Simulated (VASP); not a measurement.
# CuPt7 (Fm-3m) in VASP: single point with r2SCAN

Aim: the single point of CuPt7 with r2SCAN.

Program: VASP 6.6.1. These are calculated values, not measurements. Logs are shortened: lines on timing, memory, paths and dates and some standing lists are left out, and cuts for length are marked.

### Step 1. The cell of the first run

Symmetry: Fm-3m, No. 225, cubic system. Conventional cell: a = 7.791 Å, b = 7.791 Å, c = 7.791 Å, α = 90.00°, β = 90.00°, γ = 90.00°. Pt (site symmetry m-3m) has 12 Pt at 2.75 Å within 3.6 Å. Within 3.6 Å of Pt (site symmetry mmm) lie 10 Pt at 2.75 Å and 2 Cu at 2.75 Å. Within 3.6 Å of Cu (site symmetry m-3m) lie 12 Pt at 2.75 Å.

### Step 2. Single point, r2SCAN

POSCAR

```
CuPt7
1.0
    0.0000000000      3.8957350000      3.8957350000
    3.8957350000      0.0000000000      3.8957350000
    3.8957350000      3.8957350000      0.0000000000
Pt Cu
7 1
Direct
    0.5000000000      0.5000000000      0.5000000000
    0.5000000000      0.0000000000      0.0000000000
    0.5000000000      0.0000000000      0.5000000000
    0.0000000000      0.5000000000      0.5000000000
    0.0000000000      0.5000000000      0.0000000000
    0.5000000000      0.5000000000      0.0000000000
    0.0000000000      0.0000000000      0.5000000000
    0.0000000000      0.0000000000      0.0000000000
```

INCAR.step1

```
SYSTEM = CuPt7
PREC = Accurate ; ENCUT = 520
ISMEAR = -1 ; SIGMA = 0.1
LREAL = .False. ; LASPH = .True.
NELM = 60 ; NBANDS = 50
GGA = PE ; ALGO = Normal
EDIFF = 1E-4 ; LWAVE = .True.
LCHARG = .False.
```

INCAR.step2

```
SYSTEM = CuPt7
PREC = Accurate ; ENCUT = 520
EDIFF = 1E-6 ; ISMEAR = -1
SIGMA = 0.1 ; LREAL = .False.
LASPH = .True. ; NELM = 60
ALGO = Normal ; ISIF = 2
LWAVE = .False. ; LCHARG = .False.
METAGGA = R2SCAN ; LMIXTAU = .True.
NBANDS = 50 ; ISTART = 1
```

KPOINTS

```
Automatic mesh
0
Gamma
  8 8 8
  0 0 0
```

Potentials or basis: VASP PAW PBE potentials, release 64 (Pt, Cu).

Run with:

```sh
> cat potpaw_PBE.64/Pt/POTCAR potpaw_PBE.64/Cu/POTCAR > POTCAR
> cp INCAR.step1 INCAR
> mpirun -np 1 vasp_std > vasp.out
> cp INCAR.step2 INCAR
> mpirun -np 1 vasp_std > vasp.out
```

OUTCAR:

```text
SYSTEM = CuPt7
   PREC = Accurate
   ENCUT = 520
   EDIFF = 1E-6
   ISMEAR = -1
   LREAL = .False.
   LASPH = .True.
   NELM = 60
   ISIF = 2
   METAGGA = R2SCAN
   ISTART = 1

 ion  position               nearest neighbor table
   1  0.500  0.500  0.500-   3 2.75   4 2.75   6 2.75   2 2.75   5 2.75   6 2.75   2 2.75   3 2.75
                             7 2.75   4 2.75   5 2.75   7 2.75
   2  0.500  0.000  0.000-   3 2.75   6 2.75   8 2.75   1 2.75   3 2.75   7 2.75   1 2.75   5 2.75
                             6 2.75   5 2.75   7 2.75   8 2.75
   3  0.500  0.000  0.500-   1 2.75   2 2.75   7 2.75   2 2.75   6 2.75   8 2.75   1 2.75   4 2.75
                             6 2.75   4 2.75   7 2.75   8 2.75
   4  0.000  0.500  0.500-   1 2.75   5 2.75   7 2.75   5 2.75   6 2.75   8 2.75   3 2.75   7 2.75
                             8 2.75   1 2.75   3 2.75   6 2.75
   5  0.000  0.500  0.000-   4 2.75   6 2.75   8 2.75   1 2.75   4 2.75   7 2.75   2 2.75   7 2.75
                             8 2.75   1 2.75   2 2.75   6 2.75
   6  0.500  0.500  0.000-   1 2.75   2 2.75   5 2.75   1 2.75   3 2.75   4 2.75   2 2.75   3 2.75
                             8 2.75   4 2.75   5 2.75   8 2.75
   7  0.000  0.000  0.500-   3 2.75   4 2.75   8 2.75   2 2.75   5 2.75   8 2.75   1 2.75   4 2.75
                             5 2.75   1 2.75   2 2.75   3 2.75
   8  0.000  0.000  0.000-   2 2.75   5 2.75   7 2.75   3 2.75   4 2.75   7 2.75   4 2.75   5 2.75
                             6 2.75   2 2.75   3 2.75   6 2.75

  LATTYP: Found a face centered cubic cell.
 ALAT       =     7.7914700000

  Lattice vectors:

 A1 = (   0.0000000000,   3.8957350000,   3.8957350000)
 A2 = (   3.8957350000,   0.0000000000,   3.8957350000)
 A3 = (   3.8957350000,   3.8957350000,   0.0000000000)

Analysis of symmetry for initial positions (statically):
=====================================================================
 Subroutine PRICEL returns:
 Original cell was already a primitive cell.

 Routine SETGRP: Setting up the symmetry group for a
 face centered cubic supercell.

 Subroutine GETGRP returns: Found 48 space group operations
 (whereof 48 operations were pure point group operations)
 out of a pool of 48 trial point group operations.

The static configuration has the point symmetry O_h .

Analysis of symmetry for dynamics (positions and initial velocities):
=====================================================================
 Subroutine PRICEL returns:
 Original cell was already a primitive cell.

 Routine SETGRP: Setting up the symmetry group for a
 face centered cubic supercell.

 Subroutine GETGRP returns: Found 48 space group operations
 (whereof 48 operations were pure point group operations)
 out of a pool of 48 trial point group operations.

The dynamic configuration has the point symmetry O_h .

 Subroutine INISYM returns: Found 48 space group operations
 (whereof 48 operations are pure point group operations),
 and found     1 'primitive' translations

----------------------------------------------------------------------------------------

                                     Primitive cell

  volume of cell :     118.2492

  direct lattice vectors                    reciprocal lattice vectors
     0.000000000  3.895735000  3.895735000    -0.128345486  0.128345486  0.128345486
     3.895735000  0.000000000  3.895735000     0.128345486 -0.128345486  0.128345486
     3.895735000  3.895735000  0.000000000     0.128345486  0.128345486 -0.128345486

  length of vectors
     5.509401272  5.509401272  5.509401272     0.222300902  0.222300902  0.222300902

  position of ions in fractional coordinates (direct lattice)
     0.500000000  0.500000000  0.500000000
     0.500000000  0.000000000  0.000000000
     0.500000000  0.000000000  0.500000000
     0.000000000  0.500000000  0.500000000
     0.000000000  0.500000000  0.000000000
     0.500000000  0.500000000  0.000000000
     0.000000000  0.000000000  0.500000000
     0.000000000  0.000000000  0.000000000

  ion indices of the primitive-cell ions
   primitive index   ion index
                 1           1
                 2           2
                 3           3
                 4           4
                 5           5
                 6           6
                 7           7
                 8           8

----------------------------------------------------------------------------------------

 KPOINTS: Automatic mesh

Automatic generation of k-mesh.
 Grid dimensions read from file:
 generate k-points for:    8    8    8

 Generating k-lattice:

  Cartesian coordinates                     Fractional coordinates (reciprocal lattice)
    -0.016043186  0.016043186  0.016043186     0.125000000  0.000000000  0.000000000
     0.016043186 -0.016043186  0.016043186     0.000000000  0.125000000  0.000000000
     0.016043186  0.016043186 -0.016043186     0.000000000  0.000000000  0.125000000

  Length of vectors
     0.027787613  0.027787613  0.027787613

  Shift w.r.t. Gamma in fractional coordinates (k-lattice)
     0.000000000  0.000000000  0.000000000

 Subroutine IBZKPT returns following result:
 ===========================================

 Found     29 irreducible k-points:

 Following reciprocal coordinates:
            Coordinates               Weight
  0.000000  0.000000  0.000000      1.000000
  0.125000  0.000000  0.000000      8.000000
  0.250000  0.000000  0.000000      8.000000
  0.375000  0.000000  0.000000      8.000000
  0.500000  0.000000  0.000000      4.000000
  0.125000  0.125000  0.000000      6.000000
[... 16 lines left out ...]
  0.500000  0.250000  0.125000     48.000000
 -0.375000  0.250000  0.125000     24.000000
 [... further k-points ...]
   k-points           NKPTS =     29   k-points in BZ     NKDIM =     29   number of bands    NBANDS=     50
   number of dos      NEDOS =    301   number of ions     NIONS =      8
   total plane-waves  NPLWV =  74088
   dimension x,y,z NGX =    42 NGY =   42 NGZ =   42
   dimension x,y,z NGXF=    84 NGYF=   84 NGZF=   84
   ions per type =               7   1
   NGX,Y,Z   is equivalent  to a cutoff of  12.67, 12.67, 12.67 a.u.
   NGXF,Y,Z  is equivalent  to a cutoff of  25.35, 25.35, 25.35 a.u.
 SYSTEM =  CuPt7
   PREC   = accura    normal or accurate (medium, high low for compatibility)
   ISTART =      1    job   : 0-new  1-cont  2-samecut
   ICHARG =      0    charge: 1-file 2-atom 10-const
   ISPIN  =      1    spin polarized calculation?
   LNONCOLLINEAR =      F non collinear calculations
   LSORBIT =      F    spin-orbit coupling
   LASPH  =      T    aspherical Exc in radial PAW
   ENCUT  =  520.0 eV  38.22 Ry    6.18 a.u.  10.24 10.24 10.24*2*pi/ulx,y,z
   NELM   =     60;   NELMIN=  2; NELMDL=  0     # of ELM steps
   EDIFF  = 0.1E-05   stopping-criterion for ELM
   LREAL  =      F    real-space projection
   EDIFFG = 0.1E-04   stopping-criterion for IOM
   NSW    =      0    number of steps for IOM
   IBRION =     -1    ionic relax: 0-MD 1-quasi-New 2-CG
   NFREE  =      0    steps in history (QN), initial steepest desc. (CG)
   ISIF   =      2    stress and relaxation
   ISYM   =      2    0-nonsym 1-usesym 2-fastsym
   POTIM  = 0.5000    time-step for ionic-motion
   TEBEG  =    0.0;   TEEND  =   0.0 temperature during run
   PSTRESS=    0.0 pullay stress
   NELECT =      81.0000    total number of electrons
   NUPDOWN=      -1.0000    fix difference up-down
   EMIN   =  10.00;   EMAX   =-10.00  energy-range for DOS
   EFERMI =   0.00;   METHOD = LEGACY
   ISMEAR =    -1;   SIGMA  =   0.10  broadening in eV -4-tet -1-fermi 0-gaus
   EFERMI_NEDOS =   21; number of points for ismear=-14 and -15
   IALGO  =     38    algorithm
   IMIX   =      4    mixing-type and parameters
     AMIX     =   0.40;   BMIX     =  1.00
     AMIX_MAG =   1.60;   BMIX_MAG =  1.00
  volume/ion in A,a.u.               =      14.78        99.75
  Fermi-wavevector in a.u.,A,eV,Ry     =   1.443124  2.727110 28.335602  2.082608
  Thomas-Fermi vector in A             =   2.561567
   LORBIT       =      0    0 simple, 1 ext, 2 COOP (PROOUT), +10 PAW based schemes
   METAGGA = R2SCAN    functional components
   LHFCALC =     F    Hartree Fock is set to
   AEXX    =    0.0000 exact exchange contribution
   IVDW    =     0    specifies the selected vdW correction
   LEPSILON=     F    determine dielectric tensor
   LRPA    =     F    only Hartree local field effects (RPA)
 non-spin polarized calculation
  energy-cutoff  :      520.00
  volume of cell :      118.25
 maximum number of plane-waves:      3218
 NGX is ok and might be reduce to    42
   NGX = 21   NGY = 21   NGZ = 21

 number of electron      80.9999993 magnetization

 Free energy of the ion-electron system (eV)
  ---------------------------------------------------
  ext. energy  EPLUGINS =         0.00000000
  ---------------------------------------------------
  free energy    TOTEN  =      -372.20216693 eV

  energy without entropy =     -371.90035692  energy(sigma->0) =     -372.05126193

 E-fermi :  10.4621     XC(G=0): -14.4716

 val. band max:       10.4562444328   @ k =   0.1250   0.1250   0.0000
 cond. band min:      10.4645623107   @ k =   0.1250   0.1250   0.0000
 fundamental gap:      0.0083178779
 Fermi energy:        10.4620915829

 k-point     1 :       0.0000    0.0000    0.0000
  band No.  band energies     occupation
      1       0.1375      2.00000
      2       2.9456      2.00000
      3       2.9767      2.00000
      4       2.9767      2.00000
      5       2.9767      2.00000
      6       3.4131      2.00000
[... 42 lines left out ...]
     49      16.4431      0.00000
     50      16.4431      0.00000

 k-point     2 :       0.1250    0.0000    0.0000
  band No.  band energies     occupation
      1       0.2995      2.00000
      2       2.9904      2.00000
      3       3.0765      2.00000
      4       3.1012      2.00000
      5       3.1012      2.00000
      6       3.5122      2.00000
[... 1158 lines left out ...]
 k-point    24 :      -0.3750    0.2500    0.1250
  band No.  band energies     occupation
      1       2.4289      2.00000
      2       2.8667      2.00000
      3       4.0068      2.00000
      4       4.0187      2.00000
      5       4.3886      2.00000
      6       4.6287      2.00000
[... 42 lines left out ...]
     49      16.7122      0.00000
     50      17.0507      0.00000

 [... further k-points ...]

------------------------ aborting loop because EDIFF is reached ----------------------------------------

  FORCE on cell =-STRESS in cart. coord.  units (eV):
  Direction    XX          YY          ZZ          XY          YZ          ZX
  --------------------------------------------------------------------------------------
  -------------------------------------------------------------------------------------
  Total        1.8222479      1.8222479      1.8222479      0.0000000     -0.0000000     -0.0000000
  in kB       24.6899286     24.6899286     24.6899286      0.0000000     -0.0000000     -0.0000000
  external PRESSURE =      24.6899286 kB  Pullay stress =       0.0000000 kB

 VOLUME and BASIS-vectors are now :
 -----------------------------------------------------------------------------
  energy-cutoff  :      520.00
  volume of cell :      118.25
      direct lattice vectors                 reciprocal lattice vectors
     0.000000000  3.895735000  3.895735000    -0.128345486  0.128345486  0.128345486
     3.895735000  0.000000000  3.895735000     0.128345486 -0.128345486  0.128345486
     3.895735000  3.895735000  0.000000000     0.128345486  0.128345486 -0.128345486

 POSITION                                       TOTAL-FORCE (eV/Angst)
 -----------------------------------------------------------------------------------
      3.89574      3.89574      3.89574        -0.000000      0.000000     -0.000000
      0.00000      1.94787      1.94787         0.000000      0.000000      0.000000
      1.94787      3.89574      1.94787        -0.000000      0.000000     -0.000000
      3.89574      1.94787      1.94787        -0.000000     -0.000000     -0.000000
      1.94787      0.00000      1.94787         0.000000      0.000000      0.000000
      1.94787      1.94787      3.89574        -0.000000      0.000000     -0.000000
      1.94787      1.94787      0.00000         0.000000     -0.000000      0.000000
      0.00000      0.00000      0.00000        -0.000000      0.000000     -0.000000
 -----------------------------------------------------------------------------------
    total drift:                               -0.000000     -0.000000      0.000000

  FREE ENERGIE OF THE ION-ELECTRON SYSTEM (eV)
  ---------------------------------------------------
  free  energy   TOTEN  =      -372.2021669280 eV

  energy  without entropy=     -371.9003569245  energy(sigma->0) =     -372.05126193
```

Wall time 22 min (1 thread of Intel Xeon 8259CL, shared host); peak memory 0.37 GiB.

Results:

```
Free energy            : -372.2022 eV
Pressure               : 2.5 GPa
Band gap on the k mesh : zero (an odd number of electrons rules out a gap without spin polarisation)
```

Caveat: the PAW data sets were made with another functional, which shifts forces and pressure a little; spin-orbit coupling is left out, which moves the levels of the heavy elements.
